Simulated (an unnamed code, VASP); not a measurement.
CrPb7S8: VASP beside the unnamed code

```
Cr Pb S
1.0
     0.00000    5.92370    5.92370
     5.92370    0.00000    5.92370
     5.92370    5.92370    0.00000
Cr Pb S
1 7 8
Direct
  0.00000 0.00000 0.00000
  0.00000 0.00000 0.50000
  0.00000 0.50000 0.00000
  0.00000 0.50000 0.50000
  0.50000 0.00000 0.00000
  0.50000 0.00000 0.50000
  0.50000 0.50000 0.00000
  0.50000 0.50000 0.50000
  0.25000 0.25000 0.25000
  0.23685 0.23685 0.76315
  0.23685 0.76315 0.23685
  0.23685 0.76315 0.76315
  0.76315 0.23685 0.23685
  0.76315 0.23685 0.76315
  0.76315 0.76315 0.23685
  0.75000 0.75000 0.75000
```

Alike in both runs: task single point; functional PBEsol; k mesh 3 × 3 × 3; occupations gaussian, width 0.05 eV; no spin polarisation.

|  | VASP | unnamed code |
| --- | --- | --- |
| version | VASP 6.6.1 | unnamed code |
| potentials or method | VASP PAW PBE potentials, release 64 (Cr_pv, Pb_d, S) | scalar-relativistic, plane waves, PAW |
| plane-wave cutoff (eV) | 520 | 420 |
| valence electrons in the cell | 158 | 160 |

VASP gave:

```
gap on the k mesh at the Fermi level (eV) : none
pressure (GPa)                            : -4.4
rms of the force components (eV/Å)        : 0.195
```

**Question.** Estimate the unnamed code's values.

**Answer.** gap on the k mesh at the Fermi level (eV): none; pressure (GPa): -4.4; rms of the force components (eV/Å): 0.198.

Atom by atom the forces differ by 0.003 eV/Å (rms over components). A gap of «none» marks a metal or a gap that the smearing closes. The functional is the same, so the differences come from potentials, cutoffs and numerics. The two sets of potentials don't hold the same shells in valence.

Caveats: the PAW data sets were made with another functional, which shifts forces and pressure a little (VASP); the run has no spin polarisation. Spin polarisation is off, so any magnetic state and its effect on volume and gap are missing. The runs have no spin-orbit coupling, so splittings on Pb are missing.

Run times:

|  | VASP | unnamed code |
| --- | --- | --- |
| wall time | not given | 2.5 s |
| run on | 1 core | 8 threads |
| processor | Intel Xeon 6975P-C (Granite Rapids) | Arm Neoverse V2 |
| launch command | `mpirun -np 1 vasp_std > vasp.out` | `dft run input.yaml --threads 8 --pin off --max-ram 14336MiB --backend cpu --events-out ev --progress --plain --runs-dir out` |

Each run was timed once on a host shared with other jobs, which can slow it. A time includes anything else that the run computed. The unnamed code was a development build. These times show the scale of the cost.
